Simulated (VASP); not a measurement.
# BaTi2As2O (P4/mmm) in VASP: single point with r2SCAN

Aim: the single point of BaTi2As2O with r2SCAN.

Everything below comes from runs of VASP 6.6.1. Logs are shortened: lines on timing, memory, paths and dates and some standing lists are left out, and cuts for length are marked.

## Step 1: The cell of the first run

It takes space group P4/mmm (No. 123, tetragonal). Conventional cell: a = 4.065 Å, b = 4.065 Å, c = 7.367 Å, α = 90.00°, β = 90.00°, γ = 90.00°. Within 4.5 Å of Ba (site symmetry 4/mmm) lie 8 As at 3.44 Å and 2 O at 3.68 Å and 4 Ba at 4.06 Å and 8 Ti at 4.21 Å. Ti (site symmetry mmm) has 2 O at 2.03 Å within 2.7 Å. As (site symmetry 4mm) has 4 Ti at 2.71 Å and 4 O at 3.39 Å and 4 Ba at 3.44 Å and 1 As at 3.58 Å within 3.6 Å. O (site symmetry 4/mmm) has 4 Ti at 2.03 Å within 2.7 Å.

## Step 2: Single point, r2SCAN, collinear spin, ferromagnetic start

POSCAR reads:

```
BaTi2As2O
1.0
    4.0649710000      0.0000000000      0.0000000000
    0.0000000000      4.0649710000      0.0000000000
    0.0000000000      0.0000000000      7.3673930000
Ba Ti As O
1 2 2 1
Direct
    0.5000000000      0.5000000000      0.5000000000
    0.0000000000      0.5000000000      0.0000000000
    0.5000000000      0.0000000000      0.0000000000
    0.0000000000      0.0000000000      0.2430050000
    0.0000000000      0.0000000000      0.7569950000
    0.5000000000      0.5000000000      0.0000000000
```

INCAR.step1 reads:

```
ALGO = Normal
EDIFF = 1E-5
ENCUT = 660
GGA = PE
GGA_COMPAT = F
ISMEAR = 0
ISPIN = 2
LASPH = T
LCHARG = F
LMAXMIX = 4
LREAL = F
LWAVE = T
MAGMOM = 0 1 1 0 0 0
NBANDS = 38
NELM = 200
PREC = Accurate
SIGMA = 0.1
```

INCAR.step2 reads:

```
ALGO = Normal
EDIFF = 1E-6
ENCUT = 660
GGA_COMPAT = F
ISIF = 2
ISMEAR = 0
ISPIN = 2
ISTART = 1
LASPH = T
LCHARG = T
LELF = T
LMAXMIX = 4
LMIXTAU = T
LORBIT = 11
LREAL = F
LVHAR = T
LWAVE = F
MAGMOM = 0 1 1 0 0 0
METAGGA = R2SCAN
NBANDS = 38
NELM = 200
PREC = Accurate
SIGMA = 0.1
```

KPOINTS reads:

```
k-points
0
Gamma
  4 4 4
```

Potentials or basis: VASP PAW PBE potentials, release 64 (Ba_sv, Ti_sv, As, O).

On the command line:

```bash
> cat potpaw_PBE.64/Ba_sv/POTCAR potpaw_PBE.64/Ti_sv/POTCAR potpaw_PBE.64/As/POTCAR potpaw_PBE.64/O/POTCAR > POTCAR
> cp INCAR.step1 INCAR
> mpirun -np 1 vasp_std > vasp.out
> cp INCAR.step2 INCAR
> mpirun -np 1 vasp_std > vasp.out
```

OUTCAR:

```text
EDIFF = 1E-6
   ENCUT = 660
   ISIF = 2
   ISMEAR = 0
   ISPIN = 2
   ISTART = 1
   LASPH = T
   LORBIT = 11
   LREAL = F
   METAGGA = R2SCAN
   NELM = 200
   PREC = Accurate

 ion  position               nearest neighbor table
   1  0.500  0.500  0.500-   4 3.44   5 3.44   4 3.44   5 3.44   4 3.44   5 3.44   4 3.44   5 3.44

   2  0.000  0.500  0.000-   6 2.03   6 2.03   4 2.71   4 2.71   5 2.71   5 2.71   3 2.87   3 2.87
                             3 2.87   3 2.87
   3  0.500  0.000  0.000-   6 2.03   6 2.03   4 2.71   5 2.71   4 2.71   5 2.71   2 2.87   2 2.87
                             2 2.87   2 2.87
   4  0.000  0.000  0.243-   2 2.71   3 2.71   2 2.71   3 2.71   1 3.44   1 3.44   1 3.44   1 3.44

   5  0.000  0.000  0.757-   2 2.71   3 2.71   2 2.71   3 2.71   1 3.44   1 3.44   1 3.44   1 3.44

   6  0.500  0.500  0.000-   2 2.03   3 2.03   3 2.03   2 2.03

  LATTYP: Found a simple tetragonal cell.
 ALAT       =     4.0649710000
 C/A-ratio  =     1.8124097318

  Lattice vectors:

 A1 = (   4.0649710000,   0.0000000000,   0.0000000000)
 A2 = (   0.0000000000,   4.0649710000,   0.0000000000)
 A3 = (   0.0000000000,   0.0000000000,   7.3673930000)

Analysis of symmetry for initial positions (statically):
=====================================================================
 Subroutine PRICEL returns:
 Original cell was already a primitive cell.

 Routine SETGRP: Setting up the symmetry group for a
 simple tetragonal supercell.

 Subroutine GETGRP returns: Found 16 space group operations
 (whereof 16 operations were pure point group operations)
 out of a pool of 16 trial point group operations.

The static configuration has the point symmetry D_4h.

Analysis of symmetry for dynamics (positions and initial velocities):
=====================================================================
 Subroutine PRICEL returns:
 Original cell was already a primitive cell.

 Routine SETGRP: Setting up the symmetry group for a
 simple tetragonal supercell.

 Subroutine GETGRP returns: Found 16 space group operations
 (whereof 16 operations were pure point group operations)
 out of a pool of 16 trial point group operations.

The dynamic configuration has the point symmetry D_4h.

Analysis of structural, dynamic, and magnetic symmetry:
=====================================================================
 Subroutine PRICEL returns:
 Original cell was already a primitive cell.

 Routine SETGRP: Setting up the symmetry group for a
 simple tetragonal supercell.

 Subroutine GETGRP returns: Found 16 space group operations
 (whereof 16 operations were pure point group operations)
 out of a pool of 16 trial point group operations.

The overall configuration has the point symmetry D_4h.

 Subroutine INISYM returns: Found 16 space group operations
 (whereof 16 operations are pure point group operations),
 and found     1 'primitive' translations

----------------------------------------------------------------------------------------

                                     Primitive cell

  volume of cell :     121.7387

  direct lattice vectors                    reciprocal lattice vectors
     4.064971000  0.000000000  0.000000000     0.246004215  0.000000000  0.000000000
     0.000000000  4.064971000  0.000000000     0.000000000  0.246004215  0.000000000
     0.000000000  0.000000000  7.367393000     0.000000000  0.000000000  0.135733223

  length of vectors
     4.064971000  4.064971000  7.367393000     0.246004215  0.246004215  0.135733223

  position of ions in fractional coordinates (direct lattice)
     0.500000000  0.500000000  0.500000000
     0.000000000  0.500000000  0.000000000
     0.500000000  0.000000000  0.000000000
     0.000000000  0.000000000  0.243005000
     0.000000000  0.000000000  0.756995000
     0.500000000  0.500000000  0.000000000

[... 33 lines left out ...]
 Found     18 irreducible k-points:

 Following reciprocal coordinates:
            Coordinates               Weight
  0.000000  0.000000  0.000000      1.000000
  0.250000  0.000000  0.000000      4.000000
  0.500000  0.000000  0.000000      2.000000
  0.250000  0.250000  0.000000      4.000000
  0.500000  0.250000  0.000000      4.000000
  0.500000  0.500000  0.000000      1.000000
[... 10 lines left out ...]
  0.500000  0.250000  0.500000      4.000000
  0.500000  0.500000  0.500000      1.000000
   k-points           NKPTS =     18   k-points in BZ     NKDIM =     18   number of bands    NBANDS=     38
   number of dos      NEDOS =    301   number of ions     NIONS =      6
   total plane-waves  NPLWV =  82944
   dimension x,y,z NGX =    36 NGY =   36 NGZ =   64
   dimension x,y,z NGXF=    72 NGYF=   72 NGZF=  128
   ions per type =               1   2   2   1
   NGX,Y,Z   is equivalent  to a cutoff of  14.72, 14.72, 14.44 a.u.
   NGXF,Y,Z  is equivalent  to a cutoff of  29.45, 29.45, 28.88 a.u.
 SYSTEM =  unknown system
   PREC   = accura    normal or accurate (medium, high low for compatibility)
   ISTART =      1    job   : 0-new  1-cont  2-samecut
   ICHARG =      0    charge: 1-file 2-atom 10-const
   ISPIN  =      2    spin polarized calculation?
   LNONCOLLINEAR =      F non collinear calculations
   LSORBIT =      F    spin-orbit coupling
   LASPH  =      T    aspherical Exc in radial PAW
   ENCUT  =  660.0 eV  48.51 Ry    6.96 a.u.   8.52  8.52 15.43*2*pi/ulx,y,z
   NELM   =    200;   NELMIN=  2; NELMDL=  0     # of ELM steps
   EDIFF  = 0.1E-05   stopping-criterion for ELM
   LREAL  =      F    real-space projection
   EDIFFG = 0.1E-04   stopping-criterion for IOM
   NSW    =      0    number of steps for IOM
   IBRION =     -1    ionic relax: 0-MD 1-quasi-New 2-CG
   NFREE  =      0    steps in history (QN), initial steepest desc. (CG)
   ISIF   =      2    stress and relaxation
   ISYM   =      2    0-nonsym 1-usesym 2-fastsym
   POTIM  = 0.5000    time-step for ionic-motion
   TEBEG  =    0.0;   TEEND  =   0.0 temperature during run
   PSTRESS=    0.0 pullay stress
   NELECT =      50.0000    total number of electrons
   NUPDOWN=      -1.0000    fix difference up-down
   EMIN   =  10.00;   EMAX   =-10.00  energy-range for DOS
   EFERMI =   0.00;   METHOD = LEGACY
   ISMEAR =     0;   SIGMA  =   0.10  broadening in eV -4-tet -1-fermi 0-gaus
   EFERMI_NEDOS =   21; number of points for ismear=-14 and -15
   IALGO  =     38    algorithm
   IMIX   =      4    mixing-type and parameters
     AMIX     =   0.40;   BMIX     =  1.00
     AMIX_MAG =   1.60;   BMIX_MAG =  1.00
  volume/ion in A,a.u.               =      20.29       136.92
  Fermi-wavevector in a.u.,A,eV,Ry     =   1.216901  2.299609 20.148161  1.480848
  Thomas-Fermi vector in A             =   2.352239
   LORBIT       =     11    0 simple, 1 ext, 2 COOP (PROOUT), +10 PAW based schemes
   METAGGA = R2SCAN    functional components
   LHFCALC =     F    Hartree Fock is set to
   AEXX    =    0.0000 exact exchange contribution
   IVDW    =     0    specifies the selected vdW correction
   LEPSILON=     F    determine dielectric tensor
   LRPA    =     F    only Hartree local field effects (RPA)
 spin polarized calculation
 Gauss-broadening in eV      SIGMA  =   0.10
  energy-cutoff  :      660.00
  volume of cell :      121.74
 maximum number of plane-waves:      4712
 NGX is ok and might be reduce to    36
   NGX = 17   NGY = 17   NGZ = 31

 number of electron      49.9999999 magnetization       1.0402706

 Free energy of the ion-electron system (eV)
  ---------------------------------------------------
  ext. energy  EPLUGINS =         0.00000000
  ---------------------------------------------------
  free energy    TOTEN  =       -98.46157164 eV

  energy without entropy =      -98.44638996  energy(sigma->0) =      -98.45398080

 E-fermi :   5.8230     XC(G=0): -10.7424

 val. band max:        5.8221896692   @ k =   0.2500   0.0000   0.5000
 cond. band min:       5.8772010846   @ k =   0.5000   0.0000   0.2500
 fundamental gap:      0.0550114154
 Fermi energy:         5.8229553108

 spin component 1

 k-point     1 :       0.0000    0.0000    0.0000
  band No.  band energies     occupation
      1     -54.5078      1.00000
      2     -54.4052      1.00000
      3     -29.8705      1.00000
      4     -29.8705      1.00000
      5     -29.8256      1.00000
      6     -29.7272      1.00000
[... 709 lines left out ...]
     36      10.1970      0.00000
     37      12.0386      0.00000
 Fermi energy:         5.8229553108

 spin component 2

 k-point     1 :       0.0000    0.0000    0.0000
  band No.  band energies     occupation
      1     -53.9955      1.00000
      2     -53.8945      1.00000
      3     -29.4498      1.00000
      4     -29.4498      1.00000
      5     -29.3180      1.00000
      6     -29.2167      1.00000
[... 709 lines left out ...]
     36      10.2691      0.00000
     37      12.1972      0.00000
 [bands above 37 left out]

------------------------ aborting loop because EDIFF is reached ----------------------------------------

  FORCE on cell =-STRESS in cart. coord.  units (eV):
  Direction    XX          YY          ZZ          XY          YZ          ZX
  --------------------------------------------------------------------------------------
  -------------------------------------------------------------------------------------
  Total       -0.6209166     -0.6209166     -0.3863390      0.0000000      0.0000000     -0.0000000
  in kB       -8.1717502     -8.1717502     -5.0845255      0.0000000      0.0000000     -0.0000000
  external PRESSURE =      -7.1426753 kB  Pullay stress =       0.0000000 kB

 VOLUME and BASIS-vectors are now :
 -----------------------------------------------------------------------------
  energy-cutoff  :      660.00
  volume of cell :      121.74
      direct lattice vectors                 reciprocal lattice vectors
     4.064971000  0.000000000  0.000000000     0.246004215  0.000000000  0.000000000
     0.000000000  4.064971000  0.000000000     0.000000000  0.246004215  0.000000000
     0.000000000  0.000000000  7.367393000     0.000000000  0.000000000  0.135733223

 POSITION                                       TOTAL-FORCE (eV/Angst)
 -----------------------------------------------------------------------------------
      2.03249      2.03249      3.68370         0.000000      0.000000      0.000000
      0.00000      2.03249      0.00000         0.000000      0.000000      0.000000
      2.03249      0.00000      0.00000         0.000000      0.000000      0.000000
      0.00000      0.00000      1.79031        -0.000000     -0.000000     -0.155366
      0.00000      0.00000      5.57708         0.000000      0.000000      0.155366
      2.03249      2.03249      0.00000         0.000000      0.000000      0.000000
 -----------------------------------------------------------------------------------
    total drift:                                0.000000      0.000000     -0.000000

  FREE ENERGIE OF THE ION-ELECTRON SYSTEM (eV)
  ---------------------------------------------------
  free  energy   TOTEN  =       -98.4615716375 eV

  energy  without entropy=      -98.4463899559  energy(sigma->0) =      -98.45398080

 total charge

# of ion       s       p       d       tot
------------------------------------------
    1        2.015   5.611   0.287   7.913
    2        2.172   6.158   1.866  10.195
    3        2.172   6.158   1.866  10.195
    4        1.209   1.665   0.022   2.895
    5        1.209   1.665   0.022   2.895
    6        1.564   3.529   0.000   5.093
--------------------------------------------------
tot         10.340  24.785   4.061  39.186

 magnetization (x)

# of ion       s       p       d       tot
------------------------------------------
    1       -0.000  -0.001   0.009   0.007
    2        0.010   0.007   0.401   0.417
    3        0.010   0.007   0.401   0.417
    4        0.001  -0.012   0.004  -0.007
    5        0.001  -0.012   0.004  -0.007
    6       -0.001  -0.002   0.000  -0.003
--------------------------------------------------
tot          0.020  -0.014   0.819   0.825
```

Run time: 21 min. Hardware: 1 thread of Intel Xeon 8259CL, shared host; peak memory 0.5 GiB.

Results:

```yaml
Free_energy: -98.4616 eV
Pressure: -0.7 GPa
Largest_force: 0.155 eV/Å
Net_moment: 1.04 μB per cell
Site_moments: Ba +0.01; Ti +0.42; As -0.01; O -0.00 μB
Valence_electrons_inside_the_program's_atomic_spheres: Ba 7.91; Ti 10.20; As 2.90; O 5.09
```

Forces in eV/Å, atoms in the order of the input:
```
Ba   0.000  0.000  0.000
Ti   0.000  0.000  0.000
Ti   0.000  0.000  0.000
As   0.000  0.000 -0.155
As   0.000  0.000  0.155
O    0.000  0.000  0.000
```

Levels at points of the mesh, in eV from the Fermi level:
Spin up:
| k point | band 22 | band 23 | band 24 | band 25 | band 26 | band 27 | band 28 | band 29 | band 30 | band 31 |
| --- | --- | --- | --- | --- | --- | --- | --- | --- | --- | --- |
| (0.00, 0.00, 0.00) | -2.04 | -1.20 | -0.82 | -0.82 | -0.31 | 0.10 | 1.06 | 1.06 | 1.38 | 1.88 |
| (0.50, 0.00, 0.00) | -2.13 | -2.00 | -1.59 | -0.17 | 0.16 | 0.20 | 0.53 | 0.97 | 1.15 | 1.82 |
| (0.50, 0.50, 0.00) | -3.28 | -3.28 | -1.75 | -0.56 | -0.56 | 1.36 | 1.63 | 1.64 | 2.16 | 2.23 |
| (0.00, 0.00, 0.50) | -2.46 | -2.04 | -1.11 | -1.11 | -0.10 | 0.10 | 0.63 | 1.04 | 1.04 | 1.86 |
| (0.50, 0.00, 0.50) | -2.43 | -2.32 | -1.91 | 0.22 | 0.23 | 0.23 | 1.14 | 1.20 | 1.44 | 1.71 |
| (0.50, 0.50, 0.50) | -2.55 | -2.55 | -2.23 | -0.67 | -0.67 | 1.36 | 1.53 | 1.63 | 1.88 | 1.88 |
Spin down:
```
           k point  band 20  band 21  band 22  band 23  band 24  band 25  band 26  band 27  band 28  band 29
(0.00, 0.00, 0.00)    -2.83    -2.83    -1.38    -0.82    -0.82    -0.56     0.10     0.12     1.33     1.33
(0.50, 0.00, 0.00)    -3.76    -2.16    -1.97    -1.92    -1.53     0.41     0.66     0.93     0.95     1.38
(0.50, 0.50, 0.00)    -3.57    -3.57    -3.24    -3.24    -1.67     0.30     0.30     1.55     1.85     1.94
(0.00, 0.00, 0.50)    -2.68    -2.68    -2.46    -1.37    -1.11    -1.11     0.62     0.69     0.83     1.31
(0.50, 0.00, 0.50)    -3.34    -2.83    -2.39    -2.27    -1.63     0.50     1.01     1.24     1.57     1.59
(0.50, 0.50, 0.50)    -4.03    -3.41    -2.50    -2.50    -2.11     0.12     0.12     1.55     1.72     1.94
```

Caveat: the k points lie up to 0.39 Å⁻¹ apart; the PAW data sets were made with another functional, which shifts forces and pressure a little; spin-orbit coupling is left out, which moves the levels of the heavy elements.
